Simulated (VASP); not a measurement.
# MgAl3 (I4/mmm) in VASP: single point with PBEsol

Aim: the single point of MgAl3 with PBEsol.

Program: VASP 6.6.1. These are calculated values, not measurements. Logs are shortened: lines on timing, memory, paths and dates and some standing lists are left out, and cuts for length are marked.

### Step 1. The cell of the first run

Symmetry: I4/mmm, No. 139, tetragonal system. The conventional cell has a = 4.091 Å, b = 4.091 Å, c = 8.241 Å, α = 90.00°, β = 90.00°, γ = 90.00°. Mg (site symmetry 4/mmm) has 12 Al at 2.89 to 2.90 Å within 3.8 Å. Al (site symmetry 4/mmm) has 4 Mg at 2.89 Å and 8 Al at 2.90 Å within 3.8 Å. Within 3.8 Å of Al (site symmetry -4m2) lie 8 Al at 2.89 to 2.90 Å and 4 Mg at 2.90 Å.

### Step 2. Single point, PBEsol

INCAR

```
SYSTEM = MgAl3
PREC = Accurate ; ENCUT = 520
EDIFF = 1E-7 ; ISMEAR = -1
SIGMA = 0.1 ; LREAL = .False.
LASPH = .True. ; NELM = 100
ALGO = Normal ; ISIF = 2
LWAVE = .False. ; LCHARG = .False.
GGA = PS ; NBANDS = 14
```

KPOINTS

```
Automatic mesh
0
Gamma
  9 9 9
  0 0 0
```

POSCAR

```
MgAl3
1.0
   -2.0454710000      2.0454710000      4.1203830000
    2.0454710000     -2.0454710000      4.1203830000
    2.0454710000      2.0454710000     -4.1203830000
Mg Al
1 3
Direct
    0.0000000000      0.0000000000      0.0000000000
    0.5000000000      0.5000000000      0.0000000000
    0.2500000000      0.7500000000      0.5000000000
    0.7500000000      0.2500000000      0.5000000000
```

Potentials or basis: VASP PAW PBE potentials, release 64 (Mg, Al).

The run is started by

```console
cat potpaw_PBE.64/Mg/POTCAR potpaw_PBE.64/Al/POTCAR > POTCAR
mpirun -np 1 vasp_std > vasp.out
```

OUTCAR:

```text
SYSTEM = MgAl3
   PREC = Accurate
   ENCUT = 520
   EDIFF = 1E-7
   ISMEAR = -1
   LREAL = .False.
   LASPH = .True.
   NELM = 100
   ISIF = 2
   GGA = PS

 ion  position               nearest neighbor table
   1  0.000  0.000  0.000-   2 2.89   2 2.89   2 2.89   2 2.89   4 2.90   3 2.90   4 2.90   3 2.90
                             4 2.90   4 2.90   3 2.90   3 2.90
   2  0.500  0.500  0.000-   1 2.89   1 2.89   1 2.89   1 2.89   4 2.90   3 2.90   4 2.90   4 2.90
                             3 2.90   3 2.90   4 2.90   3 2.90
   3  0.250  0.750  0.500-   4 2.89   4 2.89   4 2.89   4 2.89   2 2.90   1 2.90   2 2.90   2 2.90
                             1 2.90   1 2.90   2 2.90   1 2.90
   4  0.750  0.250  0.500-   3 2.89   3 2.89   3 2.89   3 2.89   2 2.90   1 2.90   2 2.90   1 2.90
                             2 2.90   2 2.90   1 2.90   1 2.90

  LATTYP: Found a body centered tetragonal cell.
 ALAT       =     4.0909420000
 C/A-ratio  =     2.0143932620

  Lattice vectors:

 A1 = (  -2.0454710000,   2.0454710000,   4.1203830000)
 A2 = (   2.0454710000,  -2.0454710000,   4.1203830000)
 A3 = (   2.0454710000,   2.0454710000,  -4.1203830000)

Analysis of symmetry for initial positions (statically):
=====================================================================
 Subroutine PRICEL returns:
 Original cell was already a primitive cell.

 Routine SETGRP: Setting up the symmetry group for a
 body centered tetragonal supercell.

 Subroutine GETGRP returns: Found 16 space group operations
 (whereof 16 operations were pure point group operations)
 out of a pool of 16 trial point group operations.

The static configuration has the point symmetry D_4h.

Analysis of symmetry for dynamics (positions and initial velocities):
=====================================================================
 Subroutine PRICEL returns:
 Original cell was already a primitive cell.

 Routine SETGRP: Setting up the symmetry group for a
 body centered tetragonal supercell.

 Subroutine GETGRP returns: Found 16 space group operations
 (whereof 16 operations were pure point group operations)
 out of a pool of 16 trial point group operations.

The dynamic configuration has the point symmetry D_4h.

 Subroutine INISYM returns: Found 16 space group operations
 (whereof 16 operations are pure point group operations),
 and found     1 'primitive' translations

----------------------------------------------------------------------------------------

                                     Primitive cell

  volume of cell :      68.9579

  direct lattice vectors                    reciprocal lattice vectors
    -2.045471000  2.045471000  4.120383000     0.000000000  0.244442478  0.121347943
     2.045471000 -2.045471000  4.120383000     0.244442478  0.000000000  0.121347943
     2.045471000  2.045471000 -4.120383000     0.244442478  0.244442478  0.000000000

  length of vectors
     5.034427404  5.034427404  5.034427404     0.272905567  0.272905567  0.345693868

  position of ions in fractional coordinates (direct lattice)
     0.000000000  0.000000000  0.000000000
     0.500000000  0.500000000  0.000000000
     0.250000000  0.750000000  0.500000000
     0.750000000  0.250000000  0.500000000

  ion indices of the primitive-cell ions
   primitive index   ion index
                 1           1
                 2           2
                 3           3
                 4           4

----------------------------------------------------------------------------------------

 KPOINTS: Automatic mesh

Automatic generation of k-mesh.
 Grid dimensions read from file:
 generate k-points for:    9    9    9

 Generating k-lattice:

  Cartesian coordinates                     Fractional coordinates (reciprocal lattice)
     0.000000000  0.027160275  0.013483105     0.111111111  0.000000000 -0.000000000
     0.027160275  0.000000000  0.013483105     0.000000000  0.111111111 -0.000000000
     0.027160275  0.027160275  0.000000000     0.000000000  0.000000000  0.111111111

  Length of vectors
     0.030322841  0.030322841  0.038410430

  Shift w.r.t. Gamma in fractional coordinates (k-lattice)
     0.000000000  0.000000000  0.000000000

 Subroutine IBZKPT returns following result:
 ===========================================

 Found     75 irreducible k-points:

 Following reciprocal coordinates:
            Coordinates               Weight
  0.000000  0.000000  0.000000      1.000000
  0.111111  0.000000 -0.000000      8.000000
  0.222222  0.000000  0.000000      8.000000
  0.333333  0.000000 -0.000000      8.000000
  0.444444  0.000000  0.000000      8.000000
  0.111111  0.111111 -0.000000      8.000000
[... 16 lines left out ...]
 -0.333333  0.333333  0.000000      4.000000
  0.444444  0.444444  0.000000      8.000000
 [... further k-points ...]
   k-points           NKPTS =     75   k-points in BZ     NKDIM =     75   number of bands    NBANDS=     14
   number of dos      NEDOS =    301   number of ions     NIONS =      4
   total plane-waves  NPLWV =  64000
   dimension x,y,z NGX =    40 NGY =   40 NGZ =   40
   dimension x,y,z NGXF=    80 NGYF=   80 NGZF=   80
   ions per type =               1   3
   NGX,Y,Z   is equivalent  to a cutoff of  13.21, 13.21, 13.21 a.u.
   NGXF,Y,Z  is equivalent  to a cutoff of  26.42, 26.42, 26.42 a.u.
 SYSTEM =  MgAl3
   PREC   = accura    normal or accurate (medium, high low for compatibility)
   ISTART =      0    job   : 0-new  1-cont  2-samecut
   ICHARG =      2    charge: 1-file 2-atom 10-const
   ISPIN  =      1    spin polarized calculation?
   LNONCOLLINEAR =      F non collinear calculations
   LSORBIT =      F    spin-orbit coupling
   LASPH  =      T    aspherical Exc in radial PAW
   ENCUT  =  520.0 eV  38.22 Ry    6.18 a.u.   9.36  9.36  9.36*2*pi/ulx,y,z
   NELM   =    100;   NELMIN=  2; NELMDL= -5     # of ELM steps
   EDIFF  = 0.1E-06   stopping-criterion for ELM
   LREAL  =      F    real-space projection
   EDIFFG = 0.1E-05   stopping-criterion for IOM
   NSW    =      0    number of steps for IOM
   IBRION =     -1    ionic relax: 0-MD 1-quasi-New 2-CG
   NFREE  =      0    steps in history (QN), initial steepest desc. (CG)
   ISIF   =      2    stress and relaxation
   ISYM   =      2    0-nonsym 1-usesym 2-fastsym
   POTIM  = 0.5000    time-step for ionic-motion
   TEBEG  =    0.0;   TEEND  =   0.0 temperature during run
   PSTRESS=    0.0 pullay stress
   NELECT =      11.0000    total number of electrons
   NUPDOWN=      -1.0000    fix difference up-down
   EMIN   =  10.00;   EMAX   =-10.00  energy-range for DOS
   EFERMI =   0.00;   METHOD = LEGACY
   ISMEAR =    -1;   SIGMA  =   0.10  broadening in eV -4-tet -1-fermi 0-gaus
   EFERMI_NEDOS =   21; number of points for ismear=-14 and -15
   IALGO  =     38    algorithm
   IMIX   =      4    mixing-type and parameters
     AMIX     =   0.40;   BMIX     =  1.00
     AMIX_MAG =   1.60;   BMIX_MAG =  1.00
  volume/ion in A,a.u.               =      17.24       116.34
  Fermi-wavevector in a.u.,A,eV,Ry     =   0.887860  1.677811 10.725401  0.788295
  Thomas-Fermi vector in A             =   2.009213
   LORBIT       =      0    0 simple, 1 ext, 2 COOP (PROOUT), +10 PAW based schemes
   GGA     = PS    functional components
   LHFCALC =     F    Hartree Fock is set to
   AEXX    =    0.0000 exact exchange contribution
   IVDW    =     0    specifies the selected vdW correction
   LEPSILON=     F    determine dielectric tensor
   LRPA    =     F    only Hartree local field effects (RPA)
 non-spin polarized calculation
  energy-cutoff  :      520.00
  volume of cell :       68.96
 maximum number of plane-waves:      1879
 NGX is ok and might be reduce to    40
   NGX = 19   NGY = 19   NGZ = 19

 number of electron      11.0000000 magnetization

 Free energy of the ion-electron system (eV)
  ---------------------------------------------------
  ext. energy  EPLUGINS =         0.00000000
  ---------------------------------------------------
  free energy    TOTEN  =       -13.98110339 eV

  energy without entropy =      -13.92999661  energy(sigma->0) =      -13.95555000

 E-fermi :   6.6287     XC(G=0):  -9.9436

 val. band max:        6.6102595667   @ k =  -0.4444   0.2222   0.0000
 cond. band min:       6.6623108835   @ k =  -0.2222  -0.3333   0.1111
 fundamental gap:      0.0520513168
 Fermi energy:         6.6287272585

 k-point     1 :       0.0000    0.0000    0.0000
  band No.  band energies     occupation
      1      -3.6234      2.00000
      2       4.2717      2.00000
      3       5.4165      1.99999
      4       6.0126      1.99579
      5       6.0126      1.99579
      6       6.8201      0.25707
      7       6.8201      0.25707
      8       7.1494      0.01090
      9       7.6147      0.00010
     10       7.6334      0.00009
     11       9.8293      0.00000
     12      12.2931      0.00000
     13      12.9515      0.00000
     14      12.9515      0.00000

 k-point     2 :       0.1111    0.0000   -0.0000
  band No.  band energies     occupation
      1      -3.4884      2.00000
      2       3.8563      2.00000
      3       4.7424      2.00000
      4       5.6395      1.99990
      5       5.9432      1.99790
      6       6.1738      1.97907
      7       7.1232      0.01414
      8       7.4893      0.00037
      9       8.2418      0.00000
     10       8.9407      0.00000
     11      10.6042      0.00000
     12      10.9375      0.00000
     13      12.3563      0.00000
     14      14.5656      0.00000
[... 343 lines left out ...]
      1      -1.6925      2.00000
      2       2.9244      2.00000
      3       2.9970      2.00000
      4       3.3648      2.00000
      5       3.4337      2.00000
      6       4.7398      2.00000
      7       6.1650      1.98081
      8       7.7422      0.00003
      9      11.5655      0.00000
     10      13.0815      0.00000
     11      13.8435      0.00000
     12      13.9589      0.00000
     13      14.1828      0.00000
     14      14.9470      0.00000

 k-point    24 :       0.4444    0.4444    0.0000
  band No.  band energies     occupation
      1       0.6672      2.00000
      2       0.6990      2.00000
      3       1.4845      2.00000
      4       2.6613      2.00000
      5       3.3616      2.00000
      6       4.6808      2.00000
      7       7.7436      0.00003
      8       8.4332      0.00000
      9      10.1644      0.00000
     10      10.7999      0.00000
     11      15.1952      0.00000
     12      15.7995      0.00000
     13      16.8186      0.00000
     14      17.0547      0.00000

 [... further k-points ...]

------------------------ aborting loop because EDIFF is reached ----------------------------------------

  FORCE on cell =-STRESS in cart. coord.  units (eV):
  Direction    XX          YY          ZZ          XY          YZ          ZX
  --------------------------------------------------------------------------------------
  -------------------------------------------------------------------------------------
  Total        0.3862009      0.3862009      0.5128332      0.0000000      0.0000000      0.0000000
  in kB        8.9730394      8.9730394     11.9152305      0.0000000      0.0000000      0.0000000
  external PRESSURE =       9.9537698 kB  Pullay stress =       0.0000000 kB

 VOLUME and BASIS-vectors are now :
 -----------------------------------------------------------------------------
  energy-cutoff  :      520.00
  volume of cell :       68.96
      direct lattice vectors                 reciprocal lattice vectors
    -2.045471000  2.045471000  4.120383000     0.000000000  0.244442478  0.121347943
     2.045471000 -2.045471000  4.120383000     0.244442478  0.000000000  0.121347943
     2.045471000  2.045471000 -4.120383000     0.244442478  0.244442478  0.000000000

 POSITION                                       TOTAL-FORCE (eV/Angst)
 -----------------------------------------------------------------------------------
      0.00000      0.00000      0.00000         0.000000      0.000000     -0.000000
      0.00000      0.00000      4.12038         0.000000      0.000000     -0.000000
      2.04547      0.00000      2.06019        -0.000000     -0.000000      0.000000
      0.00000      2.04547      2.06019         0.000000      0.000000     -0.000000
 -----------------------------------------------------------------------------------
    total drift:                                0.000000      0.000000     -0.000000

  FREE ENERGIE OF THE ION-ELECTRON SYSTEM (eV)
  ---------------------------------------------------
  free  energy   TOTEN  =       -13.9811033903 eV

  energy  without entropy=      -13.9299966095  energy(sigma->0) =      -13.95555000
```

Wall time 70 s (1 thread of Intel Xeon Platinum 8375C at 2.90GHz (Ice Lake), shared host); peak memory 0.27 GiB.

What came out:

```
Free energy : -13.9811 eV
Pressure    : 1.0 GPa
```

Levels at points of the mesh, in eV from the Fermi level:
```tsv
k point	band 3	band 4	band 5	band 6	band 7	band 8
(0.00, 0.00, 0.00)	-1.21	-0.62	-0.62	0.19	0.19	0.52
```

Caveat: the PAW data sets were made with another functional, which shifts forces and pressure a little.
